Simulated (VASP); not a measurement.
# ScHg (R-3m) in VASP: single point with PBEsol

Aim: the single point of ScHg with PBEsol.

Program: VASP 6.6.1. These are calculated values, not measurements. Logs are shortened: lines on timing, memory, paths and dates and some standing lists are left out, and cuts for length are marked.

**1. The cell of the first run**

Symmetry: R-3m, No. 166, trigonal system. Conventional cell: a = 3.586 Å, b = 3.586 Å, c = 16.758 Å, α = 90.00°, β = 90.00°, γ = 120.00°. Around Sc (site symmetry -3m) lie 6 Hg at 3.48 Å and 6 Sc at 3.59 Å. Hg (site symmetry -3m) is surrounded by 6 Sc at 3.48 Å and 6 Hg at 3.59 Å.

The cell comes from a database or a generator and needn't be the stable form of this composition.

**2. Single point, PBEsol (Tl replaced by Sc, lengths x 1.054, strained and moved within the space group)**

INCAR reads:

```
PREC = Accurate
ENCUT = 520
EDIFF = 1E-6
ISMEAR = 0
SIGMA = 0.1
LREAL = F
LASPH = T
NELM = 100
ALGO = Normal
ISIF = 2
LWAVE = F
LCHARG = F
GGA = PS
NBANDS = 18
```

KPOINTS reads:

```
Automatic mesh
0
Gamma
  15 15 15
```

POSCAR reads:

```
ScHg
1.0
    1.7927736850      1.0350583696      5.5858563329
   -1.7927736850      1.0350583696      5.5858563329
    0.0000000000     -2.0701167393      5.5858563329
Sc Hg
1 1
Direct
    0.5000000000      0.5000000000      0.5000000000
    0.0000000000      0.0000000000      0.0000000000
```

Potentials or basis: VASP PAW PBE potentials, release 64 (Sc_sv, Hg).

Command:

```bash
$ cat potpaw_PBE.64/Sc_sv/POTCAR potpaw_PBE.64/Hg/POTCAR > POTCAR
$ mpirun -np 1 vasp_std > vasp.out
```

OUTCAR:

```text
PREC = Accurate
   ENCUT = 520
   EDIFF = 1E-6
   ISMEAR = 0
   LREAL = F
   LASPH = T
   NELM = 100
   ISIF = 2
   GGA = PS

 ion  position               nearest neighbor table
   1  0.500  0.500  0.500-   2 3.48   2 3.48   2 3.48   2 3.48   2 3.48   2 3.48
   2  0.000  0.000  0.000-   1 3.48   1 3.48   1 3.48   1 3.48   1 3.48   1 3.48

  LATTYP: Found a trigonal (rhomboedric) cell.
 ALAT       =     5.9571112367
 COS(alpha) =     0.8188620227

  Lattice vectors:

 A1 = (   1.7927736850,   1.0350583696,   5.5858563329)
 A2 = (  -1.7927736850,   1.0350583696,   5.5858563329)
 A3 = (   0.0000000000,  -2.0701167393,   5.5858563329)

Analysis of symmetry for initial positions (statically):
=====================================================================
 Subroutine PRICEL returns:
 Original cell was already a primitive cell.

 Routine SETGRP: Setting up the symmetry group for a
 trigonal (rhombohedral) supercell.

 Subroutine GETGRP returns: Found 12 space group operations
 (whereof 12 operations were pure point group operations)
 out of a pool of 12 trial point group operations.

The static configuration has the point symmetry D_3d.

Analysis of symmetry for dynamics (positions and initial velocities):
=====================================================================
 Subroutine PRICEL returns:
 Original cell was already a primitive cell.

 Routine SETGRP: Setting up the symmetry group for a
 trigonal (rhombohedral) supercell.

 Subroutine GETGRP returns: Found 12 space group operations
 (whereof 12 operations were pure point group operations)
 out of a pool of 12 trial point group operations.

The dynamic configuration has the point symmetry D_3d.

 Subroutine INISYM returns: Found 12 space group operations
 (whereof 12 operations are pure point group operations),
 and found     1 'primitive' translations

----------------------------------------------------------------------------------------

                                     Primitive cell

  volume of cell :      62.1915

  direct lattice vectors                    reciprocal lattice vectors
     1.792773685  1.035058370  5.585856333     0.278897445  0.161021515  0.059674527
    -1.792773685  1.035058370  5.585856333    -0.278897445  0.161021515  0.059674527
     0.000000000 -2.070116739  5.585856333     0.000000000 -0.322043030  0.059674527

  length of vectors
     5.957111237  5.957111237  5.957111237     0.327525208  0.327525208  0.327525208

  position of ions in fractional coordinates (direct lattice)
     0.500000000  0.500000000  0.500000000
     0.000000000  0.000000000  0.000000000

  ion indices of the primitive-cell ions
   primitive index   ion index
                 1           1
                 2           2

----------------------------------------------------------------------------------------

 KPOINTS: Automatic mesh

Automatic generation of k-mesh.
 Grid dimensions read from file:
 generate k-points for:   15   15   15

 Generating k-lattice:

  Cartesian coordinates                     Fractional coordinates (reciprocal lattice)
     0.018593163  0.010734768  0.003978302     0.066666667  0.000000000 -0.000000000
    -0.018593163  0.010734768  0.003978302     0.000000000  0.066666667 -0.000000000
     0.000000000 -0.021469535  0.003978302    -0.000000000 -0.000000000  0.066666667

  Length of vectors
     0.021835014  0.021835014  0.021835014

  Shift w.r.t. Gamma in fractional coordinates (k-lattice)
     0.000000000  0.000000000  0.000000000

 Subroutine IBZKPT returns following result:
 ===========================================

 Found    344 irreducible k-points:

 Following reciprocal coordinates:
            Coordinates               Weight
  0.000000  0.000000  0.000000      1.000000
  0.066667 -0.000000 -0.000000      6.000000
  0.133333  0.000000 -0.000000      6.000000
  0.200000 -0.000000 -0.000000      6.000000
  0.266667  0.000000 -0.000000      6.000000
  0.333333 -0.000000 -0.000000      6.000000
[... 16 lines left out ...]
  0.133333  0.133333  0.000000      6.000000
  0.200000  0.133333 -0.000000     12.000000
 [... further k-points ...]
   k-points           NKPTS =    344   k-points in BZ     NKDIM =    344   number of bands    NBANDS=     18
   number of dos      NEDOS =    301   number of ions     NIONS =      2
   total plane-waves  NPLWV = 110592
   dimension x,y,z NGX =    48 NGY =   48 NGZ =   48
   dimension x,y,z NGXF=    96 NGYF=   96 NGZF=   96
   ions per type =               1   1
   NGX,Y,Z   is equivalent  to a cutoff of  13.40, 13.40, 13.40 a.u.
   NGXF,Y,Z  is equivalent  to a cutoff of  26.79, 26.79, 26.79 a.u.
 SYSTEM =  unknown system
   PREC   = accura    normal or accurate (medium, high low for compatibility)
   ISTART =      0    job   : 0-new  1-cont  2-samecut
   ICHARG =      2    charge: 1-file 2-atom 10-const
   ISPIN  =      1    spin polarized calculation?
   LNONCOLLINEAR =      F non collinear calculations
   LSORBIT =      F    spin-orbit coupling
   LASPH  =      T    aspherical Exc in radial PAW
   ENCUT  =  520.0 eV  38.22 Ry    6.18 a.u.  11.08 11.08 11.08*2*pi/ulx,y,z
   NELM   =    100;   NELMIN=  2; NELMDL= -5     # of ELM steps
   EDIFF  = 0.1E-05   stopping-criterion for ELM
   LREAL  =      F    real-space projection
   EDIFFG = 0.1E-04   stopping-criterion for IOM
   NSW    =      0    number of steps for IOM
   IBRION =     -1    ionic relax: 0-MD 1-quasi-New 2-CG
   NFREE  =      0    steps in history (QN), initial steepest desc. (CG)
   ISIF   =      2    stress and relaxation
   ISYM   =      2    0-nonsym 1-usesym 2-fastsym
   POTIM  = 0.5000    time-step for ionic-motion
   TEBEG  =    0.0;   TEEND  =   0.0 temperature during run
   PSTRESS=    0.0 pullay stress
   NELECT =      23.0000    total number of electrons
   NUPDOWN=      -1.0000    fix difference up-down
   EMIN   =  10.00;   EMAX   =-10.00  energy-range for DOS
   EFERMI =   0.00;   METHOD = LEGACY
   ISMEAR =     0;   SIGMA  =   0.10  broadening in eV -4-tet -1-fermi 0-gaus
   EFERMI_NEDOS =   21; number of points for ismear=-14 and -15
   IALGO  =     38    algorithm
   IMIX   =      4    mixing-type and parameters
     AMIX     =   0.40;   BMIX     =  1.00
     AMIX_MAG =   1.60;   BMIX_MAG =  1.00
  volume/ion in A,a.u.               =      31.10       209.84
  Fermi-wavevector in a.u.,A,eV,Ry     =   1.175097  2.220611 18.787641  1.380853
  Thomas-Fermi vector in A             =   2.311483
   LORBIT       =      0    0 simple, 1 ext, 2 COOP (PROOUT), +10 PAW based schemes
   GGA     = PS    functional components
   LHFCALC =     F    Hartree Fock is set to
   AEXX    =    0.0000 exact exchange contribution
   IVDW    =     0    specifies the selected vdW correction
   LEPSILON=     F    determine dielectric tensor
   LRPA    =     F    only Hartree local field effects (RPA)
 non-spin polarized calculation
 Gauss-broadening in eV      SIGMA  =   0.10
  energy-cutoff  :      520.00
  volume of cell :       62.19
 maximum number of plane-waves:      1704
 NGX is ok and might be reduce to    48
   NGX = 23   NGY = 23   NGZ = 23

 number of electron      22.9999999 magnetization

 Free energy of the ion-electron system (eV)
  ---------------------------------------------------
  ext. energy  EPLUGINS =         0.00000000
  ---------------------------------------------------
  free energy    TOTEN  =        -6.88296564 eV

  energy without entropy =       -6.87115083  energy(sigma->0) =       -6.87705824

 E-fermi :   1.7617     XC(G=0):  -9.3649

 val. band max:        1.7613933611   @ k =  -0.1333  -0.2000   0.0667
 cond. band min:       1.7620487554   @ k =  -0.2000  -0.4000   0.1333
 fundamental gap:      0.0006553944
 Fermi energy:         1.7616945336

 k-point     1 :       0.0000    0.0000    0.0000
  band No.  band energies     occupation
      1     -48.6265      2.00000
      2     -27.3935      2.00000
      3     -27.1762      2.00000
      4     -27.1762      2.00000
      5      -5.1076      2.00000
      6      -4.7394      2.00000
[... 10 lines left out ...]
     17       4.5225      0.00000
     18      11.7133      0.00000

 k-point     2 :       0.0667   -0.0000   -0.0000
  band No.  band energies     occupation
      1     -48.6260      2.00000
      2     -27.3929      2.00000
      3     -27.1809      2.00000
      4     -27.1774      2.00000
      5      -5.0596      2.00000
      6      -4.7485      2.00000
[... 10 lines left out ...]
     17       4.5279      0.00000
     18      10.9553      0.00000

 k-point     3 :       0.1333    0.0000   -0.0000
  band No.  band energies     occupation
      1     -48.6247      2.00000
      2     -27.3912      2.00000
      3     -27.1942      2.00000
      4     -27.1806      2.00000
      5      -4.9644      2.00000
      6      -4.7669      2.00000
[... 10 lines left out ...]
     17       4.5816      0.00000
     18       9.4470      0.00000

 k-point     4 :       0.2000   -0.0000   -0.0000
  band No.  band energies     occupation
      1     -48.6227      2.00000
      2     -27.3887      2.00000
      3     -27.2138      2.00000
      4     -27.1854      2.00000
      5      -4.9287      2.00000
      6      -4.7499      2.00000
[... 10 lines left out ...]
     17       4.8172      0.00000
     18       7.8725      0.00000

 k-point     5 :       0.2667    0.0000   -0.0000
  band No.  band energies     occupation
      1     -48.6204      2.00000
      2     -27.3858      2.00000
      3     -27.2361      2.00000
      4     -27.1908      2.00000
      5      -4.9660      2.00000
      6      -4.7159      2.00000
[... 10 lines left out ...]
     17       5.3299      0.00000
     18       6.4897      0.00000

 k-point     6 :       0.3333   -0.0000   -0.0000
  band No.  band energies     occupation
      1     -48.6183      2.00000
      2     -27.3831      2.00000
      3     -27.2574      2.00000
      4     -27.1960      2.00000
      5      -5.0192      2.00000
      6      -4.7947      2.00000
[... 10 lines left out ...]
     17       5.5063      0.00000
     18       6.0591      0.00000

 k-point     7 :       0.4000   -0.0000   -0.0000
  band No.  band energies     occupation
      1     -48.6166      2.00000
      2     -27.3810      2.00000
      3     -27.2740      2.00000
      4     -27.2001      2.00000
      5      -5.0636      2.00000
      6      -4.8533      2.00000
[... 10 lines left out ...]
     17       4.9738      0.00000
     18       6.8061      0.00000

 k-point     8 :       0.4667   -0.0000   -0.0000
  band No.  band energies     occupation
      1     -48.6157      2.00000
      2     -27.3798      2.00000
      3     -27.2830      2.00000
      4     -27.2024      2.00000
      5      -5.0884      2.00000
      6      -4.8844      2.00000
[... 10 lines left out ...]
     17       4.6457      0.00000
     18       6.6909      0.00000
[... 229 lines left out ...]
     17       5.4053      0.00000
     18       6.0341      0.00000

 k-point    20 :      -0.2000    0.0667    0.0000
  band No.  band energies     occupation
      1     -48.6213      2.00000
      2     -27.3869      2.00000
      3     -27.2262      2.00000
      4     -27.1898      2.00000
      5      -4.9138      2.00000
      6      -4.7370      2.00000
[... 10 lines left out ...]
     17       4.8030      0.00000
     18       7.1887      0.00000

 k-point    21 :      -0.1333    0.0667    0.0000
  band No.  band energies     occupation
      1     -48.6234      2.00000
      2     -27.3896      2.00000
      3     -27.2058      2.00000
      4     -27.1841      2.00000
      5      -4.9075      2.00000
      6      -4.7802      2.00000
[... 10 lines left out ...]
     17       4.5109      0.00000
     18       8.6219      0.00000

 k-point    22 :      -0.0667    0.0667    0.0000
  band No.  band energies     occupation
      1     -48.6251      2.00000
      2     -27.3917      2.00000
      3     -27.1898      2.00000
      4     -27.1797      2.00000
      5      -4.9857      2.00000
      6      -4.7635      2.00000
[... 10 lines left out ...]
     17       4.4944      0.00000
     18      10.0236      0.00000

 k-point    23 :       0.1333    0.1333    0.0000
  band No.  band energies     occupation
      1     -48.6247      2.00000
      2     -27.3912      2.00000
      3     -27.1942      2.00000
      4     -27.1806      2.00000
      5      -4.9651      2.00000
      6      -4.7692      2.00000
[... 10 lines left out ...]
     17       4.7283      0.00000
     18       9.6468      0.00000

 k-point    24 :       0.2000    0.1333   -0.0000
  band No.  band energies     occupation
      1     -48.6234      2.00000
      2     -27.3897      2.00000
      3     -27.2058      2.00000
      4     -27.1841      2.00000
      5      -4.9081      2.00000
      6      -4.7821      2.00000
[... 10 lines left out ...]
     17       4.9083      0.00000
     18       8.7661      0.00000

 [... further k-points ...]
[... 5 lines left out ...]
  --------------------------------------------------------------------------------------
  -------------------------------------------------------------------------------------
  Total       -3.5167474     -3.5167474     -5.6389213     -0.0000000      0.0000000      0.0000000
  in kB      -90.5983810    -90.5983810   -145.2697839     -0.0000000      0.0000000      0.0000000
  external PRESSURE =    -108.8221820 kB  Pullay stress =       0.0000000 kB

 VOLUME and BASIS-vectors are now :
 -----------------------------------------------------------------------------
  energy-cutoff  :      520.00
  volume of cell :       62.19
      direct lattice vectors                 reciprocal lattice vectors
     1.792773685  1.035058370  5.585856333     0.278897445  0.161021515  0.059674527
    -1.792773685  1.035058370  5.585856333    -0.278897445  0.161021515  0.059674527
     0.000000000 -2.070116739  5.585856333     0.000000000 -0.322043030  0.059674527

 POSITION                                       TOTAL-FORCE (eV/Angst)
 -----------------------------------------------------------------------------------
      0.00000     -0.00000      8.37878         0.000000      0.000000      0.000000
      0.00000      0.00000      0.00000        -0.000000     -0.000000     -0.000000
 -----------------------------------------------------------------------------------
    total drift:                                0.000000      0.000000     -0.000000

  FREE ENERGIE OF THE ION-ELECTRON SYSTEM (eV)
  ---------------------------------------------------
  free  energy   TOTEN  =        -6.8829656422 eV

  energy  without entropy=       -6.8711508331  energy(sigma->0) =       -6.87705824
```

It took 8.1 min on 1 thread of Intel Xeon Platinum 8488C (Sapphire Rapids), shared host; peak memory 0.63 GiB.

Results:

| Quantity | Value |
| --- | --- |
| Free energy | -6.8830 eV |
| Pressure | -10.9 GPa |
| Band gap on the k mesh | none (metal or under the smearing width) |

Stress tensor (GPa, compression positive):
```
 -9.06   0.00   0.00
  0.00  -9.06   0.00
  0.00   0.00 -14.53
```

Levels at points of the mesh, in eV from the Fermi level:
```tsv
k point	band 9	band 10	band 11	band 12	band 13	band 14
(0.00, 0.00, 0.00)	-6.23	-6.23	-1.26	-0.41	1.11	1.11
```

Caveat: the PAW data sets were made with another functional, which shifts forces and pressure a little. Spin-orbit coupling is left out, which matters for the levels of Hg.
